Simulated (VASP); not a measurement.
# LaAs3 (P6_3/mmc) in VASP: reference runs

How does LaAs3 come out in PBE? The cell is run as given and disturbed.

Program: VASP 6.6.1. These are calculated values, not measurements. Logs are shortened: lines on timing, memory, paths and dates and some standing lists are left out, and cuts for length are marked.

### Step 1. The structure

The structure is hexagonal, space group P6_3/mmc (No. 194). The conventional cell has a = 6.314 Å, b = 6.314 Å, c = 5.820 Å, α = 90.00°, β = 90.00°, γ = 120.00°. La (site symmetry -6m2) has 12 As at 3.18 to 3.26 Å as nearest neighbours. As (site symmetry mm2) has 2 As at 2.56 Å as nearest neighbours.

The cell comes from a database or a generator and needn't be the stable form of this composition.

### Step 2. Single point, PBE

File INCAR:

```
PREC     = Accurate       # precision mode
ENCUT    = 520            # plane-wave cutoff, eV
EDIFF    = 1E-7           # SCF threshold, eV
ISMEAR   = -1             # smearing method
SIGMA    = 0.05           # smearing width, eV
LREAL    = F              # projectors in reciprocal space
LASPH    = T              # aspherical terms in the spheres
NELM     = 60             # most SCF steps
ALGO     = Normal         # electronic algorithm
ISIF     = 2              # what is computed and relaxed
LWAVE    = F              # write WAVECAR
LCHARG   = T              # write CHGCAR
GGA      = PE             # functional
LELF     = T              # ELF
LVHAR    = T            
NBANDS   = 36             # bands
```

File KPOINTS:

```
regular mesh
0
Gamma
  5 5 5
```

File POSCAR:

```
LaAs3
1.0
    6.3138840257      0.0000000000      0.0000000000
   -3.1569420129      5.4679839628      0.0000000000
    0.0000000000      0.0000000000      5.8198250000
La As
2 6
Direct
    0.6666666667      0.3333333333      0.2500000000
    0.3333333333      0.6666666667      0.7500000000
    0.8016180050      0.1983819950      0.7500000000
    0.3967639900      0.1983819950      0.7500000000
    0.8016180050      0.6032360100      0.7500000000
    0.6032360100      0.8016180050      0.2500000000
    0.1983819950      0.8016180050      0.2500000000
    0.1983819950      0.3967639900      0.2500000000
```

Potentials or basis: VASP PAW PBE potentials, release 64 (La, As).

Started as:

```sh
> cat potpaw_PBE.64/La/POTCAR potpaw_PBE.64/As/POTCAR > POTCAR
> mpirun -np 1 vasp_std > vasp.out
```

OUTCAR:

```text
PREC = Accurate
   ENCUT = 520
   EDIFF = 1E-7
   ISMEAR = -1
   LREAL = F
   LASPH = T
   NELM = 60
   ISIF = 2
   GGA = PE

 ion  position               nearest neighbor table
   1  0.667  0.333  0.250-   8 3.18   6 3.18   7 3.18   7 3.18   8 3.18   6 3.18   3 3.26   3 3.26
                             4 3.26   4 3.26   5 3.26   5 3.26
   2  0.333  0.667  0.750-   5 3.18   4 3.18   3 3.18   3 3.18   5 3.18   4 3.18   7 3.26   7 3.26
                             6 3.26   6 3.26   8 3.26   8 3.26
   3  0.802  0.198  0.750-   4 2.56   5 2.56   2 3.18   2 3.18   1 3.26   1 3.26
   4  0.397  0.198  0.750-   5 2.56   3 2.56   2 3.18   2 3.18   1 3.26   1 3.26
   5  0.802  0.603  0.750-   4 2.56   3 2.56   2 3.18   2 3.18   1 3.26   1 3.26
   6  0.603  0.802  0.250-   8 2.56   7 2.56   1 3.18   1 3.18   2 3.26   2 3.26
   7  0.198  0.802  0.250-   6 2.56   8 2.56   1 3.18   1 3.18   2 3.26   2 3.26
   8  0.198  0.397  0.250-   6 2.56   7 2.56   1 3.18   1 3.18   2 3.26   2 3.26

  LATTYP: Found a hexagonal cell.
 ALAT       =     6.3138840257
 C/A-ratio  =     0.9217503800

  Lattice vectors:

 A1 = (   6.3138840257,   0.0000000000,   0.0000000000)
 A2 = (  -3.1569420129,   5.4679839628,   0.0000000000)
 A3 = (   0.0000000000,   0.0000000000,   5.8198250000)

Analysis of symmetry for initial positions (statically):
=====================================================================
 Subroutine PRICEL returns:
 Original cell was already a primitive cell.

 Routine SETGRP: Setting up the symmetry group for a
 hexagonal supercell.

 Subroutine GETGRP returns: Found 24 space group operations
 (whereof 12 operations were pure point group operations)
 out of a pool of 24 trial point group operations.

The static configuration has the point symmetry D_3d.
 The point group associated with its full space group is D_6h.

Analysis of symmetry for dynamics (positions and initial velocities):
=====================================================================
 Subroutine PRICEL returns:
 Original cell was already a primitive cell.

 Routine SETGRP: Setting up the symmetry group for a
 hexagonal supercell.

 Subroutine GETGRP returns: Found 24 space group operations
 (whereof 12 operations were pure point group operations)
 out of a pool of 24 trial point group operations.

The dynamic configuration has the point symmetry D_3d.
 The point group associated with its full space group is D_6h.

 Subroutine INISYM returns: Found 24 space group operations
 (whereof 12 operations are pure point group operations),
 and found     1 'primitive' translations
[... 103 lines left out ...]
   ISIF   =      2    stress and relaxation
   ISYM   =      2    0-nonsym 1-usesym 2-fastsym
   POTIM  = 0.5000    time-step for ionic-motion
   TEBEG  =    0.0;   TEEND  =   0.0 temperature during run
   PSTRESS=    0.0 pullay stress
   NELECT =      52.0000    total number of electrons
   NUPDOWN=      -1.0000    fix difference up-down
   EMIN   =  10.00;   EMAX   =-10.00  energy-range for DOS
   EFERMI =   0.00;   METHOD = LEGACY
   ISMEAR =    -1;   SIGMA  =   0.05  broadening in eV -4-tet -1-fermi 0-gaus
   EFERMI_NEDOS =   21; number of points for ismear=-14 and -15
   IALGO  =     38    algorithm
   IMIX   =      4    mixing-type and parameters
     AMIX     =   0.40;   BMIX     =  1.00
     AMIX_MAG =   1.60;   BMIX_MAG =  1.00
  volume/ion in A,a.u.               =      25.12       169.49
  Fermi-wavevector in a.u.,A,eV,Ry     =   1.043273  1.971500 14.808837  1.088419
  Thomas-Fermi vector in A             =   2.177975
   LORBIT       =      0    0 simple, 1 ext, 2 COOP (PROOUT), +10 PAW based schemes
   GGA     = PE    functional components
   LHFCALC =     F    Hartree Fock is set to
   AEXX    =    0.0000 exact exchange contribution
   IVDW    =     0    specifies the selected vdW correction
   LEPSILON=     F    determine dielectric tensor
   LRPA    =     F    only Hartree local field effects (RPA)
 non-spin polarized calculation
  energy-cutoff  :      520.00
  volume of cell :      200.92
 maximum number of plane-waves:      5488
 NGX is ok and might be reduce to    48
   NGX = 23   NGY = 23   NGZ = 21

 number of electron      52.0000004 magnetization

 Free energy of the ion-electron system (eV)
  ---------------------------------------------------
  ext. energy  EPLUGINS =         0.00000000
  ---------------------------------------------------
  free energy    TOTEN  =       -42.84132057 eV

  energy without entropy =      -42.80890332  energy(sigma->0) =      -42.82511194

 E-fermi :   6.0831     XC(G=0):  -9.8005

 val. band max:        6.0687478051   @ k =   0.2000  -0.0000   0.0000
 cond. band min:       6.1118447983   @ k =   0.4000   0.2000   0.0000
 fundamental gap:      0.0430969932
 Fermi energy:         6.0830844669

 k-point     1 :       0.0000    0.0000    0.0000
  band No.  band energies     occupation
      1     -26.4982      2.00000
      2     -26.4789      2.00000
      3     -10.4387      2.00000
      4     -10.4387      2.00000
      5     -10.4102      2.00000
      6     -10.3038      2.00000
[... 574 lines left out ...]
     35       8.3254      0.00000
     36       8.4248      0.00000

------------------------ aborting loop because EDIFF is reached ----------------------------------------

  FORCE on cell =-STRESS in cart. coord.  units (eV):
  Direction    XX          YY          ZZ          XY          YZ          ZX
  --------------------------------------------------------------------------------------
  -------------------------------------------------------------------------------------
  Total        0.4139597      0.4139597      0.0042734     -0.0000000      0.0000000      0.0000000
  in kB        3.3009193      3.3009193      0.0340762     -0.0000000      0.0000000      0.0000000
  external PRESSURE =       2.2119716 kB  Pullay stress =       0.0000000 kB

 VOLUME and BASIS-vectors are now :
 -----------------------------------------------------------------------------
  energy-cutoff  :      520.00
  volume of cell :      200.92
      direct lattice vectors                 reciprocal lattice vectors
     6.313884026  0.000000000  0.000000000     0.158381116  0.091441380  0.000000000
    -3.156942013  5.467983963  0.000000000     0.000000000  0.182882760  0.000000000
     0.000000000  0.000000000  5.819825000     0.000000000  0.000000000  0.171826472

 POSITION                                       TOTAL-FORCE (eV/Angst)
 -----------------------------------------------------------------------------------
      3.15694      1.82266      1.45496         0.000000     -0.000000      0.000000
     -0.00000      3.64532      4.36487         0.000000     -0.000000      0.000000
      4.43504      1.08475      4.36487         0.086174     -0.049753      0.000000
      1.87884      1.08475      4.36487        -0.086174     -0.049753      0.000000
      3.15694      3.29848      4.36487        -0.000000      0.099505     -0.000000
      1.27810      4.38323      1.45496         0.086174      0.049753      0.000000
     -1.27810      4.38323      1.45496        -0.086174      0.049753      0.000000
     -0.00000      2.16950      1.45496         0.000000     -0.099505      0.000000
 -----------------------------------------------------------------------------------
    total drift:                                0.000000     -0.000000      0.000000

  FREE ENERGIE OF THE ION-ELECTRON SYSTEM (eV)
  ---------------------------------------------------
  free  energy   TOTEN  =       -42.8413205727 eV

  energy  without entropy=      -42.8089033157  energy(sigma->0) =      -42.82511194
```

stdout:

```text
POSCAR found type information on POSCAR LaAs
 POSCAR found :  2 types and       8 ions
 scaLAPACK will be used
 LDA part: xc-table for (Slater+PW92), standard interpolation
 POSCAR, INCAR and KPOINTS ok, starting setup
 FFT: planning ... GRIDC
 FFT: planning ... GRID_SOFT
 FFT: planning ... GRID
 WAVECAR not read
 entering main loop
```

It took 2.8 min on 1 thread of AMD EPYC 7R43 (Zen 3), shared host; peak memory 0.31 GiB.

What came out:

| Property | Result |
| --- | --- |
| Free energy | -42.8413 eV |
| Pressure | 0.2 GPa |
| Largest force | 0.100 eV/Å |
| Band gap on the k mesh | none (metal or under the smearing width) |

Forces in eV/Å, atoms in the order of the input:
```
La   0.000  0.000  0.000
La   0.000  0.000  0.000
As   0.086 -0.050  0.000
As  -0.086 -0.050  0.000
As   0.000  0.100  0.000
As   0.086  0.050  0.000
As  -0.086  0.050  0.000
As   0.000 -0.100  0.000
```

Levels at points of the mesh, in eV from the Fermi level:
| k point | band 23 | band 24 | band 25 | band 26 | band 27 | band 28 | band 29 | band 30 |
| --- | --- | --- | --- | --- | --- | --- | --- | --- |
| (0.00, 0.00, 0.00) | -1.79 | -1.77 | -1.77 | -1.17 | 0.55 | 1.54 | 1.97 | 2.02 |

### Step 3. Single point, PBE (atoms moved at random, drawn with an rms of 0.05 Å)

INCAR, as its differences from that of step 2:

```diff
@@ -7,3 +7,3 @@
 LASPH    = T              # aspherical terms in the spheres
-NELM     = 60             # most SCF steps
+NELM     = 80             # most SCF steps
 ALGO     = Normal         # electronic algorithm
@@ -11,6 +11,4 @@
 LWAVE    = F              # write WAVECAR
-LCHARG   = T              # write CHGCAR
+LCHARG   = F              # write CHGCAR
 GGA      = PE             # functional
-LELF     = T              # ELF
-LVHAR    = T            
 NBANDS   = 36             # bands
```

KPOINTS is that of step 2.

File POSCAR:

```
LaAs3
1.0
    6.3138840257      0.0000000000      0.0000000000
   -3.1569420129      5.4679839628      0.0000000000
    0.0000000000      0.0000000000      5.8198250000
La As
2 6
Direct
    0.6604440000      0.3263550000      0.2457300000
    0.3314130000      0.6619310000      0.7475010000
    0.8082840000      0.2030220000      0.7519520000
    0.3939670000      0.2006200000      0.7534750000
    0.8095990000      0.6142150000      0.7485440000
    0.6204250000      0.8099680000      0.2517530000
    0.2010620000      0.8097250000      0.2510280000
    0.2008610000      0.3926920000      0.2415400000
```

Potentials or basis: VASP PAW PBE potentials, release 64 (La, As).

Started as:

```sh
> cat potpaw_PBE.64/La/POTCAR potpaw_PBE.64/As/POTCAR > POTCAR
> mpirun -np 1 vasp_std > vasp.out
```

It took 11 min on 1 thread of AMD EPYC 7R43 (Zen 3), shared host; peak memory 0.55 GiB.

It converged, with:

* Free energy: -42.7785 eV
* Pressure: -1.0 GPa
* Largest force: 0.508 eV/Å
* Band gap on the k mesh: none (metal or under the smearing width)

Forces in eV/Å, atoms in the order of the input:
```
La   0.223  0.289  0.144
La   0.058  0.290  0.013
As  -0.233 -0.035 -0.056
As   0.275  0.027 -0.070
As  -0.049 -0.280 -0.032
As  -0.409 -0.301 -0.019
As   0.264 -0.407 -0.019
As  -0.131  0.418  0.038
```

Stress tensor (GPa, compression positive):
```
-1.34 -0.12  0.02
-0.12 -1.39 -0.12
 0.02 -0.12 -0.32
```

Levels at points of the mesh, in eV from the Fermi level:
| k point | band 24 | band 25 | band 26 | band 27 | band 28 | band 29 |
| --- | --- | --- | --- | --- | --- | --- |
| (0.00, 0.00, 0.00) | -1.70 | -1.64 | -0.87 | 0.48 | 1.52 | 2.04 |

The run has no spin-orbit coupling, so splittings on La are missing.
